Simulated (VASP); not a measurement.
# MoPt3 (P1) in VASP: single point with r2SCAN

Aim: the single point of MoPt3 with r2SCAN.

All numbers are computed with VASP 6.6.1; they aren't measurements. Logs are shortened: lines on timing, memory, paths and dates and some standing lists are left out, and cuts for length are marked.

### Step 1. The cell of the first run

The typed cell holds 4 atoms: a = 3.937 Å, b = 3.901 Å, c = 3.999 Å, α = 90.18°, β = 89.04°, γ = 91.61°.

### Step 2. Single point, r2SCAN

POSCAR reads:

```
MoPt3
1.0
    3.9362200000     -0.0552000000      0.0330400000
   -0.0552000000      3.9004400000     -0.0059600000
    0.0330400000     -0.0059600000      3.9993200000
Mo Pt
1 3
Direct
    0.0177900000      0.9884200000      0.0048200000
    0.5127900000      0.4923700000      0.9904600000
    0.5010300000      0.9677400000      0.5096800000
    0.0178800000      0.5031900000      0.4980800000
```

INCAR.step1 reads:

```
PREC = Accurate
ENCUT = 520
ISMEAR = -1
SIGMA = 0.15
LREAL = F
LASPH = T
NELM = 60
NBANDS = 30
GGA = PE
ALGO = Normal
EDIFF = 1E-4
LWAVE = T
LCHARG = F
```

INCAR.step2 reads:

```
PREC = Accurate
ENCUT = 520
EDIFF = 1E-7
ISMEAR = -1
SIGMA = 0.15
LREAL = F
LASPH = T
NELM = 60
ALGO = Normal
ISIF = 2
LWAVE = F
LCHARG = F
METAGGA = R2SCAN
LMIXTAU = T
NBANDS = 30
ISTART = 1
```

KPOINTS reads:

```
Automatic mesh
0
Gamma
  3 3 3
```

Potentials or basis: VASP PAW PBE potentials, release 64 (Mo_sv, Pt).

On the command line:

```bash
$ cat potpaw_PBE.64/Mo_sv/POTCAR potpaw_PBE.64/Pt/POTCAR > POTCAR
$ cp INCAR.step1 INCAR
$ mpirun -np 1 vasp_std > vasp.out
$ cp INCAR.step2 INCAR
$ mpirun -np 1 vasp_std > vasp.out
```

OUTCAR:

```text
PREC = Accurate
   ENCUT = 520
   EDIFF = 1E-7
   ISMEAR = -1
   LREAL = F
   LASPH = T
   NELM = 60
   ISIF = 2
   METAGGA = R2SCAN
   ISTART = 1

 ion  position               nearest neighbor table
   1  0.018  0.988  0.005-   3 2.73   2 2.73   2 2.74   4 2.74   4 2.77   2 2.78   3 2.80   4 2.81
                             2 2.84   3 2.84   4 2.86   3 2.86
   2  0.513  0.492  0.990-   3 2.68   1 2.73   1 2.74   4 2.77   3 2.78   1 2.78   4 2.79   4 2.79
                             3 2.80   1 2.84   4 2.86   3 2.92
   3  0.501  0.968  0.510-   4 2.59   2 2.68   1 2.73   4 2.76   2 2.78   1 2.80   2 2.80   1 2.84
                             1 2.86   4 2.87   4 2.87   2 2.92
   4  0.018  0.503  0.498-   3 2.59   1 2.74   3 2.76   1 2.77   2 2.77   2 2.79   2 2.79   1 2.81
                             1 2.86   2 2.86   3 2.87   3 2.87

  LATTYP: Found a triclinic cell.
 ALAT       =     3.9367456827
 B/A-ratio  =     0.9908781136
 C/A-ratio  =     1.0159307304
 COS(alpha) =     0.0031347755
 COS(beta)  =     0.0166733286
 COS(gamma) =     0.0281820629

  Lattice vectors:

 A1 = (  -3.9362200000,   0.0552000000,  -0.0330400000)
 A2 = (  -0.0552000000,   3.9004400000,  -0.0059600000)
 A3 = (  -0.0330400000,   0.0059600000,  -3.9993200000)

Analysis of symmetry for initial positions (statically):
=====================================================================
 Subroutine PRICEL returns:
 Original cell was already a primitive cell.

 Routine SETGRP: Setting up the symmetry group for a
 triclinic supercell.

 Subroutine GETGRP returns: Found  1 space group operations
 (whereof  1 operations were pure point group operations)
 out of a pool of  2 trial point group operations.

The static configuration has the point symmetry C_1 .

Analysis of symmetry for dynamics (positions and initial velocities):
=====================================================================
 Subroutine PRICEL returns:
 Original cell was already a primitive cell.

 Routine SETGRP: Setting up the symmetry group for a
 triclinic supercell.

 Subroutine GETGRP returns: Found  1 space group operations
 (whereof  1 operations were pure point group operations)
 out of a pool of  2 trial point group operations.

The dynamic configuration has the point symmetry C_1 .

[... 86 lines left out ...]
   LNONCOLLINEAR =      F non collinear calculations
   LSORBIT =      F    spin-orbit coupling
   LASPH  =      T    aspherical Exc in radial PAW
   ENCUT  =  520.0 eV  38.22 Ry    6.18 a.u.   7.32  7.25  7.44*2*pi/ulx,y,z
   NELM   =     60;   NELMIN=  2; NELMDL=  0     # of ELM steps
   EDIFF  = 0.1E-06   stopping-criterion for ELM
   LREAL  =      F    real-space projection
   EDIFFG = 0.1E-05   stopping-criterion for IOM
   NSW    =      0    number of steps for IOM
   IBRION =     -1    ionic relax: 0-MD 1-quasi-New 2-CG
   NFREE  =      0    steps in history (QN), initial steepest desc. (CG)
   ISIF   =      2    stress and relaxation
   ISYM   =      2    0-nonsym 1-usesym 2-fastsym
   POTIM  = 0.5000    time-step for ionic-motion
   TEBEG  =    0.0;   TEEND  =   0.0 temperature during run
   PSTRESS=    0.0 pullay stress
   NELECT =      44.0000    total number of electrons
   NUPDOWN=      -1.0000    fix difference up-down
   EMIN   =  10.00;   EMAX   =-10.00  energy-range for DOS
   EFERMI =   0.00;   METHOD = LEGACY
   ISMEAR =    -1;   SIGMA  =   0.15  broadening in eV -4-tet -1-fermi 0-gaus
   EFERMI_NEDOS =   21; number of points for ismear=-14 and -15
   IALGO  =     38    algorithm
   IMIX   =      4    mixing-type and parameters
     AMIX     =   0.40;   BMIX     =  1.00
     AMIX_MAG =   1.60;   BMIX_MAG =  1.00
  volume/ion in A,a.u.               =      15.35       103.56
  Fermi-wavevector in a.u.,A,eV,Ry     =   1.465115  2.768666 29.205751  2.146562
  Thomas-Fermi vector in A             =   2.581010
   LORBIT       =      0    0 simple, 1 ext, 2 COOP (PROOUT), +10 PAW based schemes
   METAGGA = R2SCAN    functional components
   LHFCALC =     F    Hartree Fock is set to
   AEXX    =    0.0000 exact exchange contribution
   IVDW    =     0    specifies the selected vdW correction
   LEPSILON=     F    determine dielectric tensor
   LRPA    =     F    only Hartree local field effects (RPA)
 non-spin polarized calculation
  energy-cutoff  :      520.00
  volume of cell :       61.38
 maximum number of plane-waves:      1669
 NGX is ok and might be reduce to    30
   NGX = 15   NGY = 15   NGZ = 15

 number of electron      44.0000001 magnetization

 Free energy of the ion-electron system (eV)
  ---------------------------------------------------
  ext. energy  EPLUGINS =         0.00000000
  ---------------------------------------------------
  free energy    TOTEN  =      -180.91396802 eV

  energy without entropy =     -180.41869497  energy(sigma->0) =     -180.66633150

 E-fermi :  11.8194     XC(G=0): -14.5840

 val. band max:       11.8149130516   @ k =   0.3333   0.3333   0.3333
 cond. band min:      11.8194738145   @ k =   0.0000  -0.3333   0.3333
 fundamental gap:      0.0045607630
 Fermi energy:        11.8194136844

 k-point     1 :       0.0000    0.0000    0.0000
  band No.  band energies     occupation
      1     -51.8244      2.00000
      2     -25.1834      2.00000
      3     -25.1619      2.00000
      4     -25.1532      2.00000
      5       1.3940      2.00000
      6       4.2490      2.00000
[... 451 lines left out ...]
     29      18.4341      0.00000
     30      18.7216      0.00000

------------------------ aborting loop because EDIFF is reached ----------------------------------------

  FORCE on cell =-STRESS in cart. coord.  units (eV):
  Direction    XX          YY          ZZ          XY          YZ          ZX
  --------------------------------------------------------------------------------------
  -------------------------------------------------------------------------------------
  Total        1.6699869      2.1211548      0.3496730      1.6933084     -0.1482394     -0.5655551
  in kB       43.5874720     55.3631740      9.1266348     44.1961759     -3.8691198    -14.7612632
  external PRESSURE =      36.0257603 kB  Pullay stress =       0.0000000 kB

 VOLUME and BASIS-vectors are now :
 -----------------------------------------------------------------------------
  energy-cutoff  :      520.00
  volume of cell :       61.38
      direct lattice vectors                 reciprocal lattice vectors
     3.936220000 -0.055200000  0.033040000     0.254118807  0.003593153 -0.002094024
    -0.055200000  3.900440000 -0.005960000     0.003593153  0.256432721  0.000352465
     0.033040000 -0.005960000  3.999320000    -0.002094024  0.000352465  0.250060332

 POSITION                                       TOTAL-FORCE (eV/Angst)
 -----------------------------------------------------------------------------------
      0.01562      3.85426      0.01397        -0.044664     -0.062067      0.029216
      2.02400      1.88625      3.97517         0.063409     -0.396889      0.464628
      1.93558      3.74392      2.04916         0.639531      1.342815     -0.361499
      0.05906      1.95871      1.98957        -0.658277     -0.883859     -0.132345
 -----------------------------------------------------------------------------------
    total drift:                                0.000045      0.000064     -0.000118

  FREE ENERGIE OF THE ION-ELECTRON SYSTEM (eV)
  ---------------------------------------------------
  free  energy   TOTEN  =      -180.9139680211 eV

  energy  without entropy=     -180.4186949714  energy(sigma->0) =     -180.66633150
```

Run time: 77 s. Hardware: 1 thread of Intel Xeon Platinum 8488C (Sapphire Rapids), shared host; peak memory 0.17 GiB.

Results:

- Free energy: -180.9140 eV
- Pressure: 3.6 GPa
- Largest force: 1.531 eV/Å
- Band gap on the k mesh: zero (bands 22 and 23 overlap by 1.43 eV)

Forces in eV/Å, atoms in the order of the input:
```
Mo  -0.045 -0.062  0.029
Pt   0.063 -0.397  0.465
Pt   0.640  1.343 -0.361
Pt  -0.658 -0.884 -0.132
```

Stress tensor (GPa, compression positive):
```
 4.36  4.42 -1.48
 4.42  5.54 -0.39
-1.48 -0.39  0.91
```

Caveat: the k points lie up to 0.54 Å⁻¹ apart, too coarse for converged energies and pressures of a metal; the PAW data sets were made with another functional, which shifts forces and pressure a little; spin-orbit coupling is left out, which moves the levels of the heavy elements.
